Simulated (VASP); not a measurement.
## Shielding tensors and field gradients of AlHO2 (Bohmite)

What are the shielding tensors of AlHO2 (Bohmite)? The cell has space group Cmc2_1. The start is a cell from a database of measured crystal structures.

Program: VASP 6.6.1. Level of theory: LDA; plane waves and PAW (Al, O, H), in the first sound run; inputs show where later runs differ. Results are calculated unless marked as measured.

### Step 1. Set-up

Symmetry: Cmc2_1, No. 36, orthorhombic system. The conventional cell has a = 2.876 Å, b = 12.240 Å, c = 3.709 Å, α = 90.00°, β = 90.00°, γ = 90.00°. Nearest to Al lie 6 O at 1.81 to 1.95 Å. O has 2 H at 0.93 to 1.81 Å and 2 Al at 1.90 Å nearest. O has 4 Al at 1.81 to 1.95 Å nearest. H has 1 O at 0.93 Å nearest. Farther neighbours and most contacts between anions are not listed.

Structure file:

```
Al O H
1.0
     1.43800   -6.12000    0.00000
     1.43800    6.12000    0.00000
     0.00000    0.00000    3.70900
Al O H
2 4 2
Direct
  0.68340 0.31660 0.75000
  0.31660 0.68340 0.25000
  0.08180 0.91820 0.73440
  0.91820 0.08180 0.23440
  0.29010 0.70990 0.73130
  0.70990 0.29010 0.23130
  0.02020 0.97980 0.88040
  0.97980 0.02020 0.38040
```

### Step 2. Ground state

Linear response needs an insulator, so the gap is checked first.

Input file INCAR:

```
SYSTEM = AlHO2
PREC = Accurate
ENCUT = 520
EDIFF = 1E-07
NELM = 100
ISMEAR = 0
SIGMA = 0.01
LREAL = .FALSE.
ALGO = Normal
GGA = CA
NBANDS = 24
LORBIT = 11
LWAVE = .FALSE.
LCHARG = .FALSE.
KPAR = 4
```

Input file POSCAR:

```
AlHO2
1.0
    1.4380000000     -6.1200000000      0.0000000000
    1.4380000000      6.1200000000      0.0000000000
    0.0000000000      0.0000000000      3.7090000000
Al O H
2 4 2
Direct
    0.6834000000      0.3166000000      0.7500000000
    0.3166000000      0.6834000000      0.2500000000
    0.0818000000      0.9182000000      0.7344000000
    0.9182000000      0.0818000000      0.2344000000
    0.2901000000      0.7099000000      0.7313000000
    0.7099000000      0.2901000000      0.2313000000
    0.0202000000      0.9798000000      0.8804000000
    0.9798000000      0.0202000000      0.3804000000
```

Input file KPOINTS:

```
Automatic mesh
0
Gamma
7 7 5
0 0 0
```

The projector-augmented-wave data sets are Al, O and H (PBE family, release 64).

Run with:

```sh
$ mpirun -np 4 vasp_std
```

The program printed:

```text
[banner, memory and clock lines left out]
running    4 mpi-ranks, on    1 nodes
 distrk:  each k-point on    1 cores,    4 groups
 distr:  one band on    1 cores,    1 groups

 POSCAR found type information on POSCAR AlO H
 POSCAR found :  3 types and       8 ions
|                                                                             |
|               ----> ADVICE to this user running VASP <----                  |
|                                                                             |
|     You enforced a specific xc type in the INCAR file but a different       |
|     [... a line on the potential file left out ...]
|     I HOPE YOU KNOW WHAT YOU ARE DOING!                                     |
|                                                                             |

 LDA part: xc-table for (Slater(with rela. corr.)+CA(PZ))
 , standard interpolation
 POSCAR, INCAR and KPOINTS ok, starting setup
 FFT: planning ... GRIDC
 FFT: planning ... GRID_SOFT
 FFT: planning ... GRID
 WAVECAR not read
 entering main loop
       N       E                     dE             d eps       ncg     rms          rms(c)
DAV:   1     0.141297077865E+03    0.14130E+03   -0.16726E+04  2304   0.125E+03
DAV:   2    -0.540274741756E+02   -0.19532E+03   -0.18726E+03  3128   0.274E+02
DAV:   3    -0.626631822253E+02   -0.86357E+01   -0.86025E+01  3064   0.589E+01
DAV:   4    -0.627364655938E+02   -0.73283E-01   -0.73272E-01  2688   0.627E+00
DAV:   5    -0.627374528543E+02   -0.98726E-03   -0.98721E-03  3072   0.725E-01    0.139E+01
DAV:   6    -0.572383115055E+02    0.54991E+01   -0.17284E+01  3016   0.270E+01    0.468E+00
DAV:   7    -0.570813103416E+02    0.15700E+00   -0.61609E-01  2992   0.517E+00    0.278E+00
DAV:   8    -0.569782105620E+02    0.10310E+00   -0.10503E-01  3008   0.324E+00    0.577E-01
DAV:   9    -0.569719305145E+02    0.62800E-02   -0.20860E-02  3040   0.128E+00    0.214E-01
DAV:  10    -0.569720238548E+02   -0.93340E-04   -0.25189E-03  2656   0.360E-01    0.104E-01
DAV:  11    -0.569719517727E+02    0.72082E-04   -0.65026E-04  3040   0.177E-01    0.304E-02
DAV:  12    -0.569719429495E+02    0.88231E-05   -0.10896E-04  2904   0.967E-02    0.176E-02
DAV:  13    -0.569719390125E+02    0.39370E-05   -0.26924E-05  3008   0.439E-02    0.984E-03
DAV:  14    -0.569719375724E+02    0.14401E-05   -0.50743E-06  2792   0.175E-02    0.344E-03
DAV:  15    -0.569719375701E+02    0.23038E-08   -0.51972E-07  2784   0.549E-03
   1 F= -.56971938E+02 E0= -.56971938E+02  d E =-.764835E-95
```

Wall time 15 s (4 MPI ranks of Intel Xeon 6975P-C (Granite Rapids), shared host); peak memory 0.88 GiB.

Lines that name or quote the potential files are left out of all logs, and their timing lines are given in words.

From OUTCAR (step 2):

```text
ion  position               nearest neighbor table
   1  0.683  0.317  0.750-   6 1.81   3 1.90   3 1.90   5 1.94   5 1.94   6 1.95   2 2.86   2 2.86
                             2 2.86   2 2.86
   2  0.317  0.683  0.250-   5 1.81   4 1.90   4 1.90   6 1.94   6 1.94   5 1.95   1 2.86   1 2.86
                             1 2.86   1 2.86
   3  0.082  0.918  0.734-   7 0.93   1 1.90   1 1.90
   4  0.918  0.082  0.234-   8 0.93   2 1.90   2 1.90
   5  0.290  0.710  0.731-   2 1.81   1 1.94   1 1.94   2 1.95
   6  0.710  0.290  0.231-   1 1.81   2 1.94   2 1.94   1 1.95
   7  0.020  0.980  0.880-   3 0.93
   8  0.980  0.020  0.380-   4 0.93

  LATTYP: Found a base centered orthorhombic cell.
 ALAT       =     2.8760000000
 B/A-ratio  =     4.2559109875
 C/A-ratio  =     1.2896383866

 Subroutine GETGRP returns: Found  4 space group operations
 (whereof  2 operations were pure point group operations)

The static configuration has the point symmetry C_1h.
 The point group associated with its full space group is C_2v.

 Found     48 irreducible k-points:

   k-points           NKPTS =     48   k-points in BZ     NKDIM =     48   number of bands    NBANDS=     24

   dimension x,y,z NGX =    48 NGY =   48 NGZ =   28
   dimension x,y,z NGXF=    96 NGYF=   96 NGZF=   56

   ENCUT  =  520.0 eV  38.22 Ry    6.18 a.u.  11.69 11.69  6.90*2*pi/ulx,y,z

   NELECT =      32.0000    total number of electrons

 k-points in reciprocal lattice and weights: Automatic mesh
   0.00000000  0.00000000  0.00000000       0.004
   0.14285714 -0.00000000  0.00000000       0.016
   0.28571429 -0.00000000  0.00000000       0.016
   0.42857143 -0.00000000  0.00000000       0.016
   0.14285714  0.14285714  0.00000000       0.008
   0.28571429  0.14285714  0.00000000       0.016
   0.42857143  0.14285714  0.00000000       0.016
  -0.42857143  0.14285714  0.00000000       0.016
  -0.28571429  0.14285714  0.00000000       0.016
[...]
0.42857143  0.42857143  0.40000000       0.016
  -0.42857143  0.42857143  0.40000000       0.016

 average (electrostatic) potential at core
       1 -73.8071       2 -73.8071       3 -70.5318       4 -70.5318       5 -69.6691
       6 -69.6691       7 -34.5089       8 -34.5089

 E-fermi :   3.2290

 k-point     1 :       0.0000    0.0000    0.0000
  band No.  band energies     occupation
    ...
     12       1.1603      2.00000
     13       1.8360      2.00000
     14       2.2367      2.00000
     15       2.4930      2.00000
     16       3.0797      2.00000
     17       8.3790      0.00000
     18      11.8419      0.00000
     19      12.2446      0.00000
     20      12.8266      0.00000
     21      14.6261      0.00000
    ...

 k-point     2 :       0.1429   -0.0000    0.0000
  band No.  band energies     occupation
    ...
     12       1.1248      2.00000
     13       1.3845      2.00000
     14       2.2796      2.00000
     15       2.3068      2.00000
     16       2.5027      2.00000
     17       9.1526      0.00000
     18      12.3212      0.00000
     19      12.8319      0.00000
     20      13.1757      0.00000
     21      14.9816      0.00000
    ...

 k-point     3 :       0.2857   -0.0000    0.0000
  band No.  band energies     occupation
    ...
     12       0.8201      2.00000
     13       1.0837      2.00000
     14       1.8460      2.00000
     15       1.9897      2.00000
     16       2.2888      2.00000
     17      10.6077      0.00000
     18      12.8602      0.00000
     19      13.4148      0.00000
     20      13.8699      0.00000
     21      14.7567      0.00000
    ...

  Total       -2.0436431      1.9798585      1.6056490      0.0000000      0.0000000      0.0000000
  in kB      -50.1554931     48.5900776     39.4061549      0.0000000      0.0000000      0.0000000
  external PRESSURE =      12.6135798 kB  Pullay stress =       0.0000000 kB

  energy-cutoff  :      520.00
  volume of cell :       65.28
      direct lattice vectors                 reciprocal lattice vectors
     1.438000000 -6.120000000  0.000000000     0.347705146 -0.081699346  0.000000000
     1.438000000  6.120000000  0.000000000     0.347705146  0.081699346  0.000000000
     0.000000000  0.000000000  3.709000000     0.000000000  0.000000000  0.269614451

 POSITION                                       TOTAL-FORCE (eV/Angst)
 -----------------------------------------------------------------------------------
      1.43800     -2.24482      2.78175         0.000000      0.446462     -0.909779
      1.43800      2.24482      0.92725         0.000000     -0.446462     -0.909779
      1.43800      5.11877      2.72389         0.000000     -3.123711     -2.311520
      1.43800     -5.11877      0.86939         0.000000      3.123711     -2.311520
      1.43800      2.56918      2.71239         0.000000      0.349870      0.906177
      1.43800     -2.56918      0.85789         0.000000     -0.349870      0.906177
      1.43800      5.87275      3.26540         0.000000      2.854340      2.315122
      1.43800     -5.87275      1.41090         0.000000     -2.854340      2.315122
 -----------------------------------------------------------------------------------
    total drift:                               -0.000001     -0.000000      0.000539

  FREE ENERGIE OF THE ION-ELECTRON SYSTEM (eV)
  ---------------------------------------------------
  free  energy   TOTEN  =       -56.9719375701 eV

  energy  without entropy=      -56.9719375701  energy(sigma->0) =      -56.97193757

 total charge
# of ion       s       p       d       tot
------------------------------------------
    1        0.305   0.404   0.000   0.709
    2        0.305   0.404   0.000   0.709
    3        1.540   3.681   0.000   5.221
    4        1.540   3.681   0.000   5.221
    5        1.536   3.620   0.000   5.156
    6        1.536   3.620   0.000   5.156
    7        0.644   0.175   0.000   0.819
    8        0.644   0.175   0.000   0.819
--------------------------------------------------
tot          8.050  15.760   0.000  23.810

[... 3 further parts left out ...]
```

The gap is read on the k-mesh alone, so it is an upper bound where the band edges lie off the mesh. The PAW data sets were made with PBE, though LDA sets exist; this is a small mismatch.

A gap read on the k-mesh alone can miss the band edges.

This step gave:

* free energy (TOTEN): -56.9719 eV
* Fermi energy: 3.229 eV
* pressure: 1.261 GPa
* gap on the k-mesh: 5.295 eV
* least direct gap on the k-mesh: 5.299 eV

The cell has a gap of 5.29 eV on this mesh. Forces of up to 3.9 eV/Å remain in these settings, which points to faulty coordinates in the entry.

(Part 1 of 3 ends here.)

[Lines on the potential files, build, host, timing and source positions are cut from VASP's logs without a mark.]

[Logs are printed without paths, hosts, clocks, repeated set-up lines and the standing remarks that a program may print on its own settings, such as how far it seeks lower states.]

[Hosts, paths, dates, database ids (printed as entryN), source tags and the programs' standing remarks are cut or masked in the printed files.]
